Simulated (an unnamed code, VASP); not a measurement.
## One calculation of Cr2CuSe4, two programs

```xyz
14
Lattice="0.0000 5.1685 5.1685 5.1685 0.0000 5.1685 5.1685 5.1685 0.0000" Properties=species:S:1:pos:R:3 pbc="T T T"
Cr    1.2947    1.2947    1.2923
Cr    1.2943    3.8785    3.8767
Cr    3.8786    3.8786    1.2921
Cr    3.8785    1.2943    3.8767
Cu    7.7546    7.7546    7.7520
Cu    5.1704    5.1704    5.1678
Se    9.1185    9.1185    9.1163
Se    3.8071    6.5344    6.5325
Se    6.3910    6.3910    9.1162
Se    6.5344    3.8071    6.5325
Se    9.1187    6.3909    6.3894
Se    3.8070    3.8070    3.8045
Se    6.3909    9.1187    6.3894
Se    6.5344    6.5344    3.8049
```

Alike in both runs: functional PBEsol; k mesh 4 × 4 × 4; occupations fermi-dirac, width 0.1 eV; collinear spin; Hubbard terms Cr d U = 2.0 eV.

The unnamed code relaxed the structure, and its values are those at the end. VASP's run is a single point on that final structure, the one shown.

|  | VASP | unnamed code |
| --- | --- | --- |
| version | VASP 6.6.1 | unnamed code |
| potentials or method | VASP PAW PBE potentials, release 64 (Cr_pv, Cu, Se), cutoff 600 eV | plane waves, PAW |
| valence electrons in the cell | 118 | 222 |

```csv
,VASP,unnamed code,unnamed code less VASP
gap on the k mesh at the Fermi level (eV),none,none,-
rms of the force components (eV/Å),0.004,0.002,-0.0019
net moment per atom (μB),0.78,0.78,-0.001
size of the moment on the site where the two differ most (μB),3.06,2.93,-0.138
```

VASP's potentials were made for PBE, not for PBEsol. Site moments also hang on the region over which each program counts them. The programs project onto different local orbitals, so the same U acts differently, and such runs can settle in different states. A gap of «none» marks a metal or a gap that the smearing closes. VASP's potentials hold 118 valence electrons a cell and the unnamed code's 222, so a difference there can come from the potentials and not from the codes. The unnamed code's warnings: end state compared, filled band counts differ across k points.
